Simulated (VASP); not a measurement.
# Si (I4/mmm) in VASP: further runs, part 2 of 2

VASP 6.6.1. Earlier steps stand in the parts before.

## 4. Single point, revPBE+D4

This run uses another cell than the first one, of 13.41 Å³/atom.

INCAR reads:

```
SYSTEM = Si
PREC = Accurate
ENCUT = 520
EDIFF = 1E-6
ISMEAR = -1
SIGMA = 0.05
LREAL = .False.
LASPH = .True.
NELM = 100
ALGO = Normal
ISIF = 2
LWAVE = .False.
LCHARG = .False.
GGA = RE
IVDW = 13
NBANDS = 8
```

KPOINTS reads:

```
Automatic mesh
0
Gamma
  13 13 13
  0 0 0
```

POSCAR reads:

```
Si
1.0
   -1.6275791605      1.6275791605      1.2657524923
    1.6275791605     -1.6275791605      1.2657524923
    1.6275791605      1.6275791605     -1.2657524923
Si
1
Direct
    0.0000000000      0.0000000000      0.0000000000
```

Potentials or basis: VASP PAW PBE potentials, release 64 (Si).

Run with:

```bash
$ cat potpaw_PBE.64/Si/POTCAR > POTCAR
$ mpirun -np 1 vasp_std > vasp.out
```

OUTCAR:

```text
SYSTEM = Si
   PREC = Accurate
   ENCUT = 520
   EDIFF = 1E-6
   ISMEAR = -1
   LREAL = .False.
   LASPH = .True.
   NELM = 100
   ISIF = 2
   GGA = RE
   IVDW = 13

 ion  position               nearest neighbor table
   1  0.000  0.000  0.000-

  LATTYP: Found a body centered tetragonal cell.
 ALAT       =     3.2551583210
 C/A-ratio  =     0.7776902795

  Lattice vectors:

 A1 = (  -1.6275791605,   1.6275791605,   1.2657524923)
 A2 = (   1.6275791605,  -1.6275791605,   1.2657524923)
 A3 = (   1.6275791605,   1.6275791605,  -1.2657524923)

Analysis of symmetry for initial positions (statically):
=====================================================================
 Subroutine PRICEL returns:
 Original cell was already a primitive cell.

 Routine SETGRP: Setting up the symmetry group for a
 body centered tetragonal supercell.

 Subroutine GETGRP returns: Found 16 space group operations
 (whereof 16 operations were pure point group operations)
 out of a pool of 16 trial point group operations.

The static configuration has the point symmetry D_4h.
[... 159 lines left out ...]

 val. band max:       11.1608908152   @ k =  -0.2308   0.3077   0.2308
 cond. band min:      11.2206950426   @ k =   0.2308   0.1538   0.0769
 fundamental gap:      0.0598042273
 Fermi energy:        11.2200444605

 k-point     1 :       0.0000    0.0000    0.0000
  band No.  band energies     occupation
      1      -3.9526      2.00000
      2      20.2444      0.00000
      3      21.2560      0.00000
      4      21.2560      0.00000
      5      23.6728      0.00000
      6      26.6353      0.00000
      7      27.4605      0.00000
      8      27.4605      0.00000
[... 243 lines left out ...]
 k-point    24 :       0.4615    0.1538    0.0000
  band No.  band energies     occupation
      1       3.5237      2.00000
      2       7.5987      2.00000
      3      11.5598      0.00223
      4      17.0329      0.00000
      5      20.0324      0.00000
      6      24.9013      0.00000
      7      28.4136      0.00000
      8      35.8235      0.00000

 [... further k-points ...]

------------------------ aborting loop because EDIFF is reached ----------------------------------------

  DFT-D4 for vdW energy calculation

  Edisp (eV):   -0.86207

  FORCE on cell =-STRESS in cart. coord.  units (eV):
  Direction    XX          YY          ZZ          XY          YZ          ZX
  --------------------------------------------------------------------------------------
  -------------------------------------------------------------------------------------
  Total      -0.03471    -0.03471    -0.05498     0.00000    -0.00000     0.00000
  in kB      -4.14619    -4.14619    -6.56727     0.00000    -0.00000     0.00000
  external pressure =       -4.95 kB  Pullay stress =        0.00 kB

 VOLUME and BASIS-vectors are now :
 -----------------------------------------------------------------------------
  energy-cutoff  :      520.00
  volume of cell :       13.41
      direct lattice vectors                 reciprocal lattice vectors
    -1.627579161  1.627579161  1.265752492     0.000000000  0.307204720  0.395021936
     1.627579161 -1.627579161  1.265752492     0.307204720  0.000000000  0.395021936
     1.627579161  1.627579161 -1.265752492     0.307204720  0.307204720  0.000000000

 POSITION                                       TOTAL-FORCE (eV/Angst)
 -----------------------------------------------------------------------------------
      0.00000      0.00000      0.00000         0.000000      0.000000      0.000000
 -----------------------------------------------------------------------------------
    total drift:                                0.000000      0.000000     -0.000000

  FREE ENERGIE OF THE ION-ELECTRON SYSTEM (eV)
  ---------------------------------------------------
  free  energy   TOTEN  =        -5.5389578034 eV

  energy  without entropy=       -5.5363953441  energy(sigma->0) =       -5.53767657
```

OSZICAR:

```text
N       E                     dE             d eps       ncg     rms          rms(c)
DAV:   1    -0.207067550306E+01   -0.20707E+01   -0.18128E+03  3384   0.381E+02
DAV:   2    -0.468575733145E+01   -0.26151E+01   -0.24711E+01  4680   0.312E+01
DAV:   3    -0.470041998654E+01   -0.14663E-01   -0.14652E-01  3600   0.244E+00
DAV:   4    -0.470043315896E+01   -0.13172E-04   -0.13173E-04  5152   0.777E-02
DAV:   5    -0.470043316048E+01   -0.15142E-08   -0.17359E-08  3512   0.590E-04    0.373E+00
DAV:   6    -0.468570590622E+01    0.14727E-01   -0.38471E-03  3664   0.282E-01    0.207E+00
DAV:   7    -0.467692207147E+01    0.87838E-02   -0.82108E-03  3768   0.414E-01    0.183E-01
DAV:   8    -0.467688830975E+01    0.33762E-04   -0.47267E-05  4808   0.508E-02    0.115E-02
DAV:   9    -0.467688816787E+01    0.14187E-06   -0.10850E-06  3792   0.558E-03
   1 F= -.55389578E+01 E0= -.55376766E+01  d E =-.256246E-02
```

Run time: 11 s. Hardware: 1 thread of Intel Xeon Platinum 8488C (Sapphire Rapids), shared host; peak memory 0.13 GiB.

What came out:

- Free energy: -5.5390 eV
- Pressure: -0.5 GPa
- Band gap on the k mesh: zero (bands 2 and 3 overlap by 13.26 eV)
- Dispersion energy per atom: -0.862 eV

Levels at points of the mesh, in eV from the Fermi level:
| k point | band 1 | band 2 | band 3 | band 4 | band 5 |
| --- | --- | --- | --- | --- | --- |
| (0.00, 0.00, 0.00) | -15.17 | 9.02 | 10.04 | 10.04 | 12.45 |

Caveat: the PAW data sets were made with another functional, which shifts forces and pressure a little.

## 5. Overview

| level | cell | gap on the mesh (eV) | pressure (GPa) |
| --- | --- | --- | --- |
| RPBE+D4 | a = 2.622 Å, angles 103.5, 103.5, 122.3°, 1 atom | none | -0.6 |
| revPBE+D3(BJ) | a = 2.616 Å, angles 103.4, 103.4, 122.4°, 1 atom | none | -0.5 |
| revPBE+D4 | a = 2.627 Å, angles 103.4, 103.4, 122.4°, 1 atom | none | -0.5 |

Alike in all rows: task single point; potentials or basis VASP PAW PBE potentials, release 64 (Si); no spin polarisation; k mesh 13 × 13 × 13; cutoff (eV) 520; smearing fermi-dirac 0.05 eV.

Caveats: the PAW data sets were made with another functional, which shifts forces and pressure a little.

Absolute energies hang on the potentials; compare differences alone.

The gap in the log of VASP goes by the Fermi energy; the results here count the filled bands.